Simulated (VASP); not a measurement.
# TlBiSe2: what moves the LDA gap besides the functional, part 2 of 2

How far does the LDA gap of TlBiSe2 depend on cutoff, mesh and cell? The starting structure is a computed structure from the Materials Project. Cell and atoms stay as given unless a step says otherwise.

VASP 6.6.1.

Results so far: reference 0.083 eV; cell and atoms relaxed by LDA 0.173 eV; no band path 0.083 eV.

## (5) Bands with a cutoff of 500 eV

Level of this step: LDA; plane waves and PAW (Bi_d, Tl_d, Se) (VASP).

Against step 2 the input has ENCUT = 500.

INCAR

```
SYSTEM = TlBiSe2
PREC = Accurate
ENCUT = 500
EDIFF = 1E-06
NELM = 100
ISMEAR = 0
SIGMA = 0.03
LREAL = .FALSE.
ALGO = Normal
GGA = CA
NBANDS = 34
LORBIT = 11
LWAVE = .FALSE.
LCHARG = .FALSE.
KPAR = 4
```

POSCAR

```
TlBiSe2
1.0
    2.1411642013      1.2362017280      7.5849806900
   -2.1411642013      1.2362017280      7.5849806900
    0.0000000000     -2.4724034560      7.5849806900
Bi Tl Se
1 1 2
Direct
    0.0000000000      0.0000000000      0.0000000000
    0.5000000000      0.5000000000      0.5000000000
    0.2611963700      0.2611963700      0.2611963700
    0.7388036300      0.7388036300      0.7388036300
```

KPOINTS

```
Automatic mesh
0
Gamma
6 6 6
0 0 0
```

KPOINTS_OPT

```
Line mode
10
Line-mode
Reciprocal
  0.00000000   0.00000000   0.00000000 GAMMA
  0.50000000   0.00000000   0.00000000 L

  0.50000000   0.00000000   0.00000000 L
  0.50000000   0.18437503  -0.18437503 B1

  0.81562497   0.50000000   0.18437503 B
  0.50000000   0.50000000   0.50000000 Z

  0.50000000   0.50000000   0.50000000 Z
  0.00000000   0.00000000   0.00000000 GAMMA

  0.00000000   0.00000000   0.00000000 GAMMA
  0.34218752   0.00000000  -0.34218752 X

  0.65781248   0.34218752   0.00000000 Q
  0.50000000   0.50000000   0.00000000 F

  0.50000000   0.50000000   0.00000000 F
  0.65781248   0.65781248   0.18437503 P1

  0.65781248   0.65781248   0.18437503 P1
  0.50000000   0.50000000   0.50000000 Z

  0.50000000   0.00000000   0.00000000 L
  0.81562497   0.34218752   0.34218752 P
```

The projector-augmented-wave data sets are Bi_d, Tl_d and Se (LDA family, release 64).

Command:

```sh
mpirun -np 4 vasp_std
```

What it wrote:

```text
[... set-up lines as in an earlier step ...]
 entering main loop
       N       E                     dE             d eps       ncg     rms          rms(c)
DAV:   1     0.308424996556E+03    0.30842E+03   -0.18255E+04  2192   0.110E+03
DAV:   2     0.113858546894E+02   -0.29704E+03   -0.28243E+03  2260   0.295E+02
DAV:   3    -0.170090858118E+02   -0.28395E+02   -0.27853E+02  2634   0.949E+01
DAV:   4    -0.179335127067E+02   -0.92443E+00   -0.92241E+00  2526   0.176E+01
[...]
DAV:  10    -0.173397352242E+02   -0.39635E-04   -0.45886E-04  2562   0.906E-02    0.295E-02
DAV:  11    -0.173397431470E+02   -0.79228E-05   -0.39023E-05  2658   0.273E-02    0.153E-02
DAV:  12    -0.173397435704E+02   -0.42347E-06   -0.32708E-06  2688   0.812E-03
   1 F= -.17339744E+02 E0= -.17339732E+02  d E =-.235469E-04
 Start KPOINTS_OPT (optional k-point list driver)
k-point batch [1-32\90]
       N       E                     dE             ncg
DAV:   1     0.157063442832E+04   -0.23945E+05     2176
DAV:   2    -0.789294188927E+04   -0.94636E+04     2280
DAV:   3    -0.881955342974E+04   -0.92661E+03     2642
DAV:   4    -0.885138759433E+04   -0.31834E+02     2496
DAV:   5    -0.885236380348E+04   -0.97621E+00     3094
DAV:   6    -0.885238673379E+04   -0.22930E-01     2760
DAV:   7    -0.885238759657E+04   -0.86278E-03     3236
DAV:   8    -0.885238760242E+04   -0.58578E-05     2144
DAV:   9    -0.885238760273E+04   -0.30937E-06     1778
[...]
k-point batch [65-90\90]
       N       E                     dE             ncg
DAV:   1     0.815017076416E+04   -0.23935E+05     1768
DAV:   2     0.515268135018E+03   -0.76349E+04     1812
DAV:   3    -0.223215239026E+03   -0.73848E+03     2150
DAV:   4    -0.247507846066E+03   -0.24293E+02     2140
DAV:   5    -0.248226099623E+03   -0.71825E+00     2522
DAV:   6    -0.248242267223E+03   -0.16168E-01     2242
DAV:   7    -0.248243133013E+03   -0.86579E-03     2690
DAV:   8    -0.248243140087E+03   -0.70743E-05     1758
DAV:   9    -0.248243140304E+03   -0.21658E-06     1504
```

The job ended after 6 min (4 MPI ranks of Intel Xeon Platinum 8488C (Sapphire Rapids), shared host; peak memory 1.9 GiB; 24 min of CPU time).

From OUTCAR (step 5):

```text
  Total       -2.1489506     -2.1489506     -2.4317243      0.0000000     -0.0000000      0.0000000
  in kB      -28.5819575    -28.5819575    -32.3429674      0.0000000     -0.0000000      0.0000000
  external PRESSURE =     -29.8356275 kB  Pullay stress =       0.0000000 kB

 POSITION                                       TOTAL-FORCE (eV/Angst)
 -----------------------------------------------------------------------------------
      0.00000      0.00000      0.00000         0.000000     -0.000000      0.000000
      0.00000      0.00000     11.37747         0.000000      0.000000     -0.000000
      0.00000      0.00000      5.94351         0.000000     -0.000000     -0.051075
      0.00000      0.00000     16.81143         0.000000     -0.000000      0.051075
 -----------------------------------------------------------------------------------
    total drift:                                0.000000     -0.000000     -0.000000

  FREE ENERGIE OF THE ION-ELECTRON SYSTEM (eV)
  ---------------------------------------------------
  free  energy   TOTEN  =       -17.3397435704 eV

  energy  without entropy=      -17.3397200235  energy(sigma->0) =      -17.33973180

[... 1 part as in an earlier step ...]

[... 2 further parts left out ...]
[key lines of the parts left out:]
E-fermi :   4.2963
```

With a cutoff of 500 eV the gap is 0.083 eV, +0.000 eV from the reference.

## (6) Bands with an 8×8×8 mesh

Against step 2 the input has an 8×8×8 mesh.

INCAR, as its differences from that of step 5:

```diff
@@ -2,3 +2,3 @@
 PREC = Accurate
-ENCUT = 500
+ENCUT = 350
 EDIFF = 1E-06
```

POSCAR is that of step 5.

KPOINTS

```
Automatic mesh
0
Gamma
8 8 8
0 0 0
```

KPOINTS_OPT is that of step 5.

Command:

```sh
mpirun -np 4 vasp_std
```

What it wrote:

```text
[... set-up lines as in an earlier step ...]
 entering main loop
       N       E                     dE             d eps       ncg     rms          rms(c)
DAV:   1     0.262213144712E+03    0.26221E+03   -0.15016E+04  4436   0.848E+02
DAV:   2     0.515109191429E+01   -0.25706E+03   -0.24547E+03  4812   0.251E+02
DAV:   3    -0.173467858920E+02   -0.22498E+02   -0.22219E+02  5312   0.817E+01
DAV:   4    -0.179359984698E+02   -0.58921E+00   -0.58851E+00  5214   0.147E+01
[...]
DAV:  10    -0.173325114548E+02   -0.38976E-04   -0.46613E-04  5184   0.899E-02    0.294E-02
DAV:  11    -0.173325193132E+02   -0.78584E-05   -0.38223E-05  5554   0.266E-02    0.157E-02
DAV:  12    -0.173325197734E+02   -0.46017E-06   -0.32283E-06  5398   0.806E-03
   1 F= -.17332520E+02 E0= -.17332514E+02  d E =-.113515E-04
 Start KPOINTS_OPT (optional k-point list driver)
k-point batch [1-65\90]
       N       E                     dE             ncg
DAV:   1     0.328819244052E+03   -0.41493E+05     4452
DAV:   2    -0.163563005983E+05   -0.16685E+05     4822
DAV:   3    -0.178818759090E+05   -0.15256E+04     5274
DAV:   4    -0.179237710154E+05   -0.41895E+02     5182
DAV:   5    -0.179251004167E+05   -0.13294E+01     6310
DAV:   6    -0.179251367537E+05   -0.36337E-01     5618
DAV:   7    -0.179251377672E+05   -0.10135E-02     6560
DAV:   8    -0.179251377759E+05   -0.86608E-05     4010
DAV:   9    -0.179251377766E+05   -0.70765E-06     3798
k-point batch [66-90\90]
       N       E                     dE             ncg
DAV:   1     0.230461401168E+05   -0.19725E+05     1724
DAV:   2     0.166875969437E+05   -0.63585E+04     1866
DAV:   3     0.161084463704E+05   -0.57915E+03     2090
DAV:   4     0.160929677187E+05   -0.15479E+02     1998
DAV:   5     0.160924738579E+05   -0.49386E+00     2544
DAV:   6     0.160924606260E+05   -0.13232E-01     2150
DAV:   7     0.160924602907E+05   -0.33532E-03     2608
DAV:   8     0.160924602881E+05   -0.25168E-05     1576
DAV:   9     0.160924602879E+05   -0.21353E-06     1528
```

The job ended after 4.7 min (4 MPI ranks; peak memory 1.8 GiB; 19 min of CPU time).

Parts of OUTCAR (step 6):

```text
  Total       -2.3631136     -2.3631136     -2.5990340      0.0000000     -0.0000000     -0.0000000
  in kB      -31.4304162    -31.4304162    -34.5682572      0.0000000     -0.0000000     -0.0000000
  external PRESSURE =     -32.4763632 kB  Pullay stress =       0.0000000 kB

 POSITION                                       TOTAL-FORCE (eV/Angst)
 -----------------------------------------------------------------------------------
      0.00000      0.00000      0.00000        -0.000000      0.000000     -0.000000
      0.00000      0.00000     11.37747         0.000000      0.000000     -0.000000
      0.00000      0.00000      5.94351        -0.000000     -0.000000     -0.042317
      0.00000      0.00000     16.81143        -0.000000      0.000000      0.042317
 -----------------------------------------------------------------------------------
    total drift:                               -0.000000     -0.000000     -0.000000

  FREE ENERGIE OF THE ION-ELECTRON SYSTEM (eV)
  ---------------------------------------------------
  free  energy   TOTEN  =       -17.3325197734 eV

  energy  without entropy=      -17.3325084218  energy(sigma->0) =      -17.33251410

[... 1 part as in an earlier step ...]

[... 2 further parts left out ...]
[key lines of the parts left out:]
E-fermi :   4.2962
```

With an 8×8×8 mesh the gap is 0.080 eV, -0.003 eV from the reference.

## (7) The runs compared

```csv
run,gap (eV),change (eV),core minutes
reference,0.083,-,12.5
cell and atoms relaxed by LDA,0.173,0.09,10.2
no band path,0.083,0.0,4.4
a cutoff of 500 eV,0.083,0.0,24.1
an 8×8×8 mesh,0.08,-0.003,18.6
```

Core minutes are wall time times ranks of the run shown, on a shared host.

## (8) Outcome

```yaml
reference_gap: 0.083 eV
gap_with_cell_and_atoms_relaxed_by_lda: 0.173 eV
gap_with_no_band_path: 0.083 eV
gap_with_a_cutoff_of_500_ev: 0.083 eV
gap_with_an_8x8x8_mesh: 0.080 eV
```

**Reading.** Among the runs that read a gap along the path, the one with cell and atoms relaxed by LDA moves it most, by +0.090 eV. On finer settings it changes by +0.000 eV with a cutoff of 500 eV and -0.003 eV with an 8×8×8 mesh. The functional's own error isn't tested here. Further runs on this material are not shown.

[Lines on the potential files, build, host, timing and source positions are cut from VASP's logs without a mark.]

[Logs are printed without paths, hosts, clocks, repeated set-up lines and the standing remarks that a program may print on its own settings, such as how far it seeks lower states.]

[Hosts, paths, dates, database ids (printed as entryN), source tags and the programs' standing remarks are cut or masked in the printed files.]
